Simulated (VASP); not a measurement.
# MoPd2 (Immm) in VASP: notebook

MoPd2 is run at these levels: LDA, PBEsol; tasks: single point.

All numbers are computed with VASP 6.6.1; they aren't measurements. Logs are shortened: lines on timing, memory, paths and dates and some standing lists are left out, and cuts for length are marked.

## 1. The cell of the first run

It takes space group Immm (No. 71, orthorhombic). Conventional cell: a = 2.747 Å, b = 3.944 Å, c = 8.228 Å, α = 90.00°, β = 90.00°, γ = 90.00°. Within 3.6 Å of Pd (site symmetry mm2) lie 7 Pd at 2.72 to 2.78 Å and 5 Mo at 2.75 to 2.76 Å. Mo (site symmetry mmm) has 2 Mo at 2.75 Å and 10 Pd at 2.75 to 2.76 Å within 3.6 Å.

## 2. Single point, LDA

INCAR

```
PREC = Accurate
ENCUT = 520
EDIFF = 1E-6
ISMEAR = -1
SIGMA = 0.05
LREAL = F
LASPH = T
NELM = 100
ALGO = Fast
ISIF = 2
LWAVE = F
LCHARG = T
GGA = CA
LELF = T
LVHAR = T
NBANDS = 24
```

KPOINTS

```
Automatic mesh
0
Gamma
  12 12 12
```

POSCAR

```
MoPd2
1.0
   -1.3735363700      1.9720347550      4.1138097200
    1.3735363700     -1.9720347550      4.1138097200
    1.3735363700      1.9720347550     -4.1138097200
Pd Mo
2 1
Direct
    0.6652031200      0.6652031200      0.0000000000
    0.3347968800      0.3347968800      0.0000000000
    0.0000000000      0.0000000000      0.0000000000
```

Potentials or basis: VASP PAW LDA potentials, release 64 (Pd, Mo_sv).

The run is started by

```console
> cat potpaw_LDA.64/Pd/POTCAR potpaw_LDA.64/Mo_sv/POTCAR > POTCAR
> mpirun -np 1 vasp_std > vasp.out
```

OUTCAR:

```text
PREC = Accurate
   ENCUT = 520
   EDIFF = 1E-6
   ISMEAR = -1
   LREAL = F
   LASPH = T
   NELM = 100
   ISIF = 2
   GGA = CA

 ion  position               nearest neighbor table
   1  0.665  0.665  0.000-   2 2.72   3 2.75   3 2.76   3 2.76   3 2.76   3 2.76   2 2.78   2 2.78
                             2 2.78   2 2.78
   2  0.335  0.335  0.000-   1 2.72   3 2.75   3 2.76   3 2.76   3 2.76   3 2.76   1 2.78   1 2.78
                             1 2.78   1 2.78
   3  0.000  0.000  0.000-   1 2.75   2 2.75   1 2.76   2 2.76   1 2.76   1 2.76   1 2.76   2 2.76
                             2 2.76   2 2.76

  LATTYP: Found a body centered orthorhombic cell.
 ALAT       =     2.7470727400
 B/A-ratio  =     1.4357353748
 C/A-ratio  =     2.9950497197

  Lattice vectors:

 A1 = (  -1.3735363700,   1.9720347550,   4.1138097200)
 A2 = (   1.3735363700,  -1.9720347550,   4.1138097200)
 A3 = (   1.3735363700,   1.9720347550,  -4.1138097200)

Analysis of symmetry for initial positions (statically):
=====================================================================
 Subroutine PRICEL returns:
 Original cell was already a primitive cell.

 Routine SETGRP: Setting up the symmetry group for a
 body centered orthorhombic supercell.

 Subroutine GETGRP returns: Found  8 space group operations
 (whereof  8 operations were pure point group operations)
 out of a pool of  8 trial point group operations.

The static configuration has the point symmetry D_2h.

Analysis of symmetry for dynamics (positions and initial velocities):
=====================================================================
 Subroutine PRICEL returns:
 Original cell was already a primitive cell.

 Routine SETGRP: Setting up the symmetry group for a
 body centered orthorhombic supercell.

 Subroutine GETGRP returns: Found  8 space group operations
 (whereof  8 operations were pure point group operations)
 out of a pool of  8 trial point group operations.

The dynamic configuration has the point symmetry D_2h.

 Subroutine INISYM returns: Found  8 space group operations
 (whereof  8 operations are pure point group operations),
 and found     1 'primitive' translations

----------------------------------------------------------------------------------------

                                     Primitive cell

  volume of cell :      44.5717

  direct lattice vectors                    reciprocal lattice vectors
    -1.373536370  1.972034755  4.113809720     0.000000000  0.253545227  0.121541839
     1.373536370 -1.972034755  4.113809720     0.364023852  0.000000000  0.121541839
     1.373536370  1.972034755 -4.113809720     0.364023852  0.253545227  0.000000000

  length of vectors
     4.764341890  4.764341890  4.764341890     0.281171835  0.383778300  0.443619823

  position of ions in fractional coordinates (direct lattice)
     0.665203120  0.665203120  0.000000000
     0.334796880  0.334796880  0.000000000
     0.000000000  0.000000000  0.000000000

  ion indices of the primitive-cell ions
   primitive index   ion index
                 1           1
                 2           2
                 3           3

----------------------------------------------------------------------------------------

 KPOINTS: Automatic mesh

Automatic generation of k-mesh.
 Grid dimensions read from file:
 generate k-points for:   12   12   12

 Generating k-lattice:

  Cartesian coordinates                     Fractional coordinates (reciprocal lattice)
     0.000000000  0.021128769  0.010128487     0.083333333 -0.000000000  0.000000000
     0.030335321  0.000000000  0.010128487    -0.000000000  0.083333333  0.000000000
     0.030335321  0.021128769  0.000000000     0.000000000 -0.000000000  0.083333333

  Length of vectors
     0.023430986  0.031981525  0.036968319

  Shift w.r.t. Gamma in fractional coordinates (k-lattice)
     0.000000000  0.000000000  0.000000000

 Subroutine IBZKPT returns following result:
 ===========================================

 Found    280 irreducible k-points:

 Following reciprocal coordinates:
            Coordinates               Weight
  0.000000  0.000000  0.000000      1.000000
  0.083333 -0.000000  0.000000      4.000000
  0.166667  0.000000  0.000000      4.000000
  0.250000  0.000000  0.000000      4.000000
  0.333333  0.000000  0.000000      4.000000
  0.416667 -0.000000  0.000000      4.000000
[... 16 lines left out ...]
  0.250000  0.166667 -0.000000      8.000000
  0.333333  0.166667  0.000000      8.000000
 [... further k-points ...]
   k-points           NKPTS =    280   k-points in BZ     NKDIM =    280   number of bands    NBANDS=     24
   number of dos      NEDOS =    301   number of ions     NIONS =      3
   total plane-waves  NPLWV =  46656
   dimension x,y,z NGX =    36 NGY =   36 NGZ =   36
   dimension x,y,z NGXF=    72 NGYF=   72 NGZF=   72
   ions per type =               2   1
   NGX,Y,Z   is equivalent  to a cutoff of  12.56, 12.56, 12.56 a.u.
   NGXF,Y,Z  is equivalent  to a cutoff of  25.12, 25.12, 25.12 a.u.
 SYSTEM =  unknown system
   PREC   = accura    normal or accurate (medium, high low for compatibility)
   ISTART =      0    job   : 0-new  1-cont  2-samecut
   ICHARG =      2    charge: 1-file 2-atom 10-const
   ISPIN  =      1    spin polarized calculation?
   LNONCOLLINEAR =      F non collinear calculations
   LSORBIT =      F    spin-orbit coupling
   LASPH  =      T    aspherical Exc in radial PAW
   ENCUT  =  520.0 eV  38.22 Ry    6.18 a.u.   8.86  8.86  8.86*2*pi/ulx,y,z
   NELM   =    100;   NELMIN=  2; NELMDL= -5     # of ELM steps
   EDIFF  = 0.1E-05   stopping-criterion for ELM
   LREAL  =      F    real-space projection
   EDIFFG = 0.1E-04   stopping-criterion for IOM
   NSW    =      0    number of steps for IOM
   IBRION =     -1    ionic relax: 0-MD 1-quasi-New 2-CG
   NFREE  =      0    steps in history (QN), initial steepest desc. (CG)
   ISIF   =      2    stress and relaxation
   ISYM   =      2    0-nonsym 1-usesym 2-fastsym
   POTIM  = 0.5000    time-step for ionic-motion
   TEBEG  =    0.0;   TEEND  =   0.0 temperature during run
   PSTRESS=    0.0 pullay stress
   NELECT =      34.0000    total number of electrons
   NUPDOWN=      -1.0000    fix difference up-down
   EMIN   =  10.00;   EMAX   =-10.00  energy-range for DOS
   EFERMI =   0.00;   METHOD = LEGACY
   ISMEAR =    -1;   SIGMA  =   0.05  broadening in eV -4-tet -1-fermi 0-gaus
   EFERMI_NEDOS =   21; number of points for ismear=-14 and -15
   IALGO  =     68    algorithm
   IMIX   =      4    mixing-type and parameters
     AMIX     =   0.40;   BMIX     =  1.00
     AMIX_MAG =   1.60;   BMIX_MAG =  1.00
  volume/ion in A,a.u.               =      14.86       100.26
  Fermi-wavevector in a.u.,A,eV,Ry     =   1.495827  2.826704 30.443032  2.237500
  Thomas-Fermi vector in A             =   2.607922
   LORBIT       =      0    0 simple, 1 ext, 2 COOP (PROOUT), +10 PAW based schemes
   GGA     = CA    functional components
   LHFCALC =     F    Hartree Fock is set to
   AEXX    =    0.0000 exact exchange contribution
   IVDW    =     0    specifies the selected vdW correction
   LEPSILON=     F    determine dielectric tensor
   LRPA    =     F    only Hartree local field effects (RPA)
 non-spin polarized calculation
 RMM-DIIS sequential band-by-band and
  energy-cutoff  :      520.00
  volume of cell :       44.57
 maximum number of plane-waves:      1217
   NGX = 17   NGY = 17   NGZ = 17

 number of electron      33.9999997 magnetization

 Free energy of the ion-electron system (eV)
  ---------------------------------------------------
  ext. energy  EPLUGINS =         0.00000000
  ---------------------------------------------------
  free energy    TOTEN  =       -25.55444352 eV

  energy without entropy =      -25.53562855  energy(sigma->0) =      -25.54503603

 E-fermi :  11.2521     XC(G=0): -13.6371

 val. band max:       11.2477545261   @ k =  -0.0833   0.2500   0.0833
 cond. band min:      11.2543993938   @ k =  -0.2500  -0.4167   0.2500
 fundamental gap:      0.0066448677
 Fermi energy:        11.2521245032

 k-point     1 :       0.0000    0.0000    0.0000
  band No.  band energies     occupation
      1     -49.7821      2.00000
      2     -24.0958      2.00000
      3     -24.0406      2.00000
      4     -23.4690      2.00000
      5       3.4649      2.00000
      6       6.1342      2.00000
[... 16 lines left out ...]
     23      20.0304      0.00000
     24      20.9859      0.00000

 k-point     2 :       0.0833   -0.0000    0.0000
  band No.  band energies     occupation
      1     -49.7820      2.00000
      2     -24.0957      2.00000
      3     -24.0421      2.00000
      4     -23.4690      2.00000
      5       3.5732      2.00000
      6       6.0998      2.00000
[... 16 lines left out ...]
     23      19.2510      0.00000
     24      20.1456      0.00000

 k-point     3 :       0.1667    0.0000    0.0000
  band No.  band energies     occupation
      1     -49.7817      2.00000
      2     -24.0953      2.00000
      3     -24.0462      2.00000
      4     -23.4690      2.00000
      5       3.8878      2.00000
      6       6.0337      2.00000
[... 16 lines left out ...]
     23      19.1934      0.00000
     24      20.0495      0.00000

 k-point     4 :       0.2500    0.0000    0.0000
  band No.  band energies     occupation
      1     -49.7813      2.00000
      2     -24.0948      2.00000
      3     -24.0517      2.00000
      4     -23.4690      2.00000
      5       4.3753      2.00000
      6       5.9015      2.00000
[... 16 lines left out ...]
     23      19.3519      0.00000
     24      20.7957      0.00000

 k-point     5 :       0.3333    0.0000    0.0000
  band No.  band energies     occupation
      1     -49.7809      2.00000
      2     -24.0943      2.00000
      3     -24.0571      2.00000
      4     -23.4690      2.00000
      5       4.9652      2.00000
      6       5.6033      2.00000
[... 451 lines left out ...]
 k-point    22 :       0.1667    0.1667    0.0000
  band No.  band energies     occupation
      1     -49.7556      2.00000
      2     -24.0712      2.00000
      3     -24.0208      2.00000
      4     -23.6990      2.00000
      5       4.7180      2.00000
      6       6.2865      2.00000
[... 16 lines left out ...]
     23      20.2672      0.00000
     24      21.7853      0.00000

 k-point    23 :       0.2500    0.1667   -0.0000
  band No.  band energies     occupation
      1     -49.7553      2.00000
      2     -24.0710      2.00000
      3     -24.0258      2.00000
      4     -23.6987      2.00000
      5       5.1843      2.00000
      6       6.0434      2.00000
[... 16 lines left out ...]
     23      20.0573      0.00000
     24      22.8709      0.00000

 k-point    24 :       0.3333    0.1667    0.0000
  band No.  band energies     occupation
      1     -49.7550      2.00000
      2     -24.0707      2.00000
      3     -24.0308      2.00000
      4     -23.6985      2.00000
      5       5.7162      2.00000
      6       5.8803      2.00000
[... 16 lines left out ...]
     23      19.9168      0.00000
     24      23.8486      0.00000

 [... further k-points ...]
[... 5 lines left out ...]
  --------------------------------------------------------------------------------------
  -------------------------------------------------------------------------------------
  Total       -2.7066696     -2.8280582     -2.8757053      0.0000000      0.0000000      0.0000000
  in kB      -97.2941906   -101.6576358   -103.3703624      0.0000000      0.0000000      0.0000000
  external PRESSURE =    -100.7740630 kB  Pullay stress =       0.0000000 kB

 VOLUME and BASIS-vectors are now :
 -----------------------------------------------------------------------------
  energy-cutoff  :      520.00
  volume of cell :       44.57
      direct lattice vectors                 reciprocal lattice vectors
    -1.373536370  1.972034755  4.113809720     0.000000000  0.253545227  0.121541839
     1.373536370 -1.972034755  4.113809720     0.364023852  0.000000000  0.121541839
     1.373536370  1.972034755 -4.113809720     0.364023852  0.253545227  0.000000000

 POSITION                                       TOTAL-FORCE (eV/Angst)
 -----------------------------------------------------------------------------------
      0.00000      0.00000      5.47304        -0.000000     -0.000000     -0.024506
      0.00000      0.00000      2.75458        -0.000000      0.000000      0.024506
      0.00000      0.00000      0.00000         0.000000      0.000000      0.000000
 -----------------------------------------------------------------------------------
    total drift:                                0.000000      0.000000      0.000000

  FREE ENERGIE OF THE ION-ELECTRON SYSTEM (eV)
  ---------------------------------------------------
  free  energy   TOTEN  =       -25.5544435154 eV

  energy  without entropy=      -25.5356285495  energy(sigma->0) =      -25.54503603
```

Wall time 5.6 min (1 thread of Intel Xeon Platinum 8488C (Sapphire Rapids), shared host); peak memory 0.4 GiB.

What came out:

```
Free energy            : -25.5544 eV
Pressure               : -10.1 GPa
Largest force          : 0.025 eV/Å
Band gap on the k mesh : zero (bands 17 and 18 overlap by 2.10 eV)
```

Forces on the atoms (eV/Å):
```
Pd   0.000  0.000 -0.025
Pd   0.000  0.000  0.025
Mo   0.000  0.000  0.000
```

Stress tensor (GPa, compression positive):
```
 -9.73   0.00   0.00
  0.00 -10.17   0.00
  0.00   0.00 -10.34
```

Caveat: the cell stands under tension.

## 3. Single point, PBEsol (13.97 Å³/atom)

This run uses another cell than the first one, of 13.97 Å³/atom.

INCAR

```
  PREC = Accurate
  ENCUT = 520
  EDIFF = 1E-6
  ISMEAR = -1
  SIGMA = 0.05
  LREAL = F
  LASPH = T
  NELM = 100
  ALGO = Fast
  ISIF = 2
  LWAVE = F
  LCHARG = T
  GGA = PS
  LELF = T
  LVHAR = T
  NBANDS = 24
```

KPOINTS

```
regular mesh
0
Gamma
  12 12 12
```

POSCAR

```
MoPd2
1.0
   -1.3454971479      1.9317778519      4.0298308556
    1.3454971479     -1.9317778519      4.0298308556
    1.3454971479      1.9317778519     -4.0298308556
Pd Mo
2 1
Direct
    0.6652031200      0.6652031200      0.0000000000
    0.3347968800      0.3347968800      0.0000000000
    0.0000000000      0.0000000000      0.0000000000
```

Potentials or basis: VASP PAW PBE potentials, release 64 (Pd, Mo_sv).

The run is started by

```console
> cat potpaw_PBE.64/Pd/POTCAR potpaw_PBE.64/Mo_sv/POTCAR > POTCAR
> mpirun -np 1 vasp_std > vasp.out
```

It took 10 min on 1 thread of Intel Xeon 8259CL, shared host; peak memory 0.42 GiB.

Results (log left out):

| Quantity | Value |
| --- | --- |
| Free energy | -24.0827 eV |
| Pressure | 10.9 GPa |
| Largest force | 0.052 eV/Å |
| Band gap on the k mesh | zero (bands 17 and 18 overlap by 2.27 eV) |

Forces on the atoms (eV/Å):
```
Pd   0.000  0.000  0.052
Pd   0.000  0.000 -0.052
Mo   0.000  0.000  0.000
```

Stress tensor (GPa, compression positive):
```
11.08  0.00  0.00
 0.00 10.90  0.00
 0.00  0.00 10.83
```

Levels at points of the mesh, in eV from the Fermi level:
```tsv
k point	band 13	band 14	band 15	band 16	band 17	band 18	band 19	band 20	band 21	band 22
(0.00, 0.00, 0.00)	-2.89	-2.41	-2.20	-1.90	-1.42	-0.96	1.35	2.20	5.82	7.80
(0.50, 0.00, 0.00)	-2.96	-2.24	-2.13	-1.31	-1.27	0.50	0.85	1.33	1.90	2.25
(0.00, 0.50, 0.00)	-1.97	-1.78	0.06	0.32	0.48	1.27	1.87	2.26	3.20	5.75
(0.50, 0.50, 0.00)	-2.60	-2.50	-0.91	-0.55	0.50	0.50	0.88	2.99	6.80	7.12
(0.50, 0.50, 0.50)	-2.90	-2.12	-2.01	-1.94	-1.09	1.39	1.65	2.02	2.39	2.79
```

Caveat: the cell stands under pressure; the PAW data sets were made with another functional, which shifts forces and pressure a little.

## 4. Single point, PBEsol (14.26 Å³/atom)

This run uses another cell than the first one, of 14.26 Å³/atom.

INCAR

```
PREC = Accurate
ENCUT = 520
EDIFF = 1E-6
ISMEAR = -1
SIGMA = 0.05
LREAL = F
LASPH = T
NELM = 100
ALGO = Fast
ISIF = 2
LWAVE = F
LCHARG = F
GGA = PS
NBANDS = 24
```

KPOINTS

```
Automatic mesh
0
Gamma
  12 12 12
```

POSCAR

```
MoPd2
1.0
   -1.3549727921      1.9453823695      4.0582108812
    1.3549727921     -1.9453823695      4.0582108812
    1.3549727921      1.9453823695     -4.0582108812
Pd Mo
2 1
Direct
    0.6652031200      0.6652031200      0.0000000000
    0.3347968800      0.3347968800      0.0000000000
    0.0000000000      0.0000000000      0.0000000000
```

The run is started by

```console
> cat potpaw_PBE.64/Pd/POTCAR potpaw_PBE.64/Mo_sv/POTCAR > POTCAR
> mpirun -np 1 vasp_std > vasp.out
```

Run time: 11 min. Hardware: 1 thread of Intel Xeon 8259CL, shared host; peak memory 0.42 GiB.

The run converged. Its results:

```
Free energy            : -24.1267 eV
Pressure               : 4.8 GPa
Largest force          : 0.027 eV/Å
Band gap on the k mesh : zero (bands 17 and 18 overlap by 2.20 eV)
```

Forces on the atoms (eV/Å):
```
Pd   0.000  0.000  0.027
Pd   0.000  0.000 -0.027
Mo   0.000  0.000  0.000
```

Stress tensor (GPa, compression positive):
```
5.04 0.00 0.00
0.00 4.77 0.00
0.00 0.00 4.69
```

Levels at points of the mesh, in eV from the Fermi level:
```tsv
k point	band 14	band 15	band 16	band 17	band 18	band 19	band 20	band 21
(0.00, 0.00, 0.00)	-2.34	-2.14	-1.83	-1.39	-0.93	1.32	2.14	5.71
(0.50, 0.00, 0.00)	-2.18	-2.07	-1.28	-1.25	0.51	0.83	1.29	1.85
(0.00, 0.50, 0.00)	-1.74	0.05	0.32	0.46	1.23	1.81	2.20	3.15
(0.50, 0.50, 0.00)	-2.42	-0.90	-0.54	0.49	0.51	0.85	2.90	6.65
(0.50, 0.50, 0.50)	-2.07	-1.95	-1.89	-1.07	1.34	1.60	1.96	2.32
```

Caveat: the cell stands under pressure; the PAW data sets were made with another functional, which shifts forces and pressure a little.

## 5. Overview

```tsv
level	potentials or basis	cell	gap on the mesh (eV)	pressure (GPa)	largest force (eV/Å)
LDA	VASP PAW LDA potentials, release 64 (Pd, Mo_sv)	a = 4.764 Å, angles 146.5, 131.1, 60.6°, 3 atoms	none	-10.1	0.02
PBEsol	VASP PAW PBE potentials, release 64 (Pd, Mo_sv)	a = 4.667 Å, angles 146.5, 131.1, 60.6°, 3 atoms	none	10.9	0.05
PBEsol	VASP PAW PBE potentials, release 64 (Pd, Mo_sv)	a = 4.700 Å, angles 146.5, 131.1, 60.6°, 3 atoms	none	4.8	0.03
```

Alike in all rows: task single point; no spin polarisation; k mesh 12 × 12 × 12; cutoff (eV) 520; smearing fermi-dirac 0.05 eV.

Caveats: the cell stands under pressure (at least some runs); the PAW data sets were made with another functional, which shifts forces and pressure a little (at least some runs); the cell stands under tension (at least some runs).

Total energies depend on the potentials used, so only differences within one code and one set of settings carry meaning.
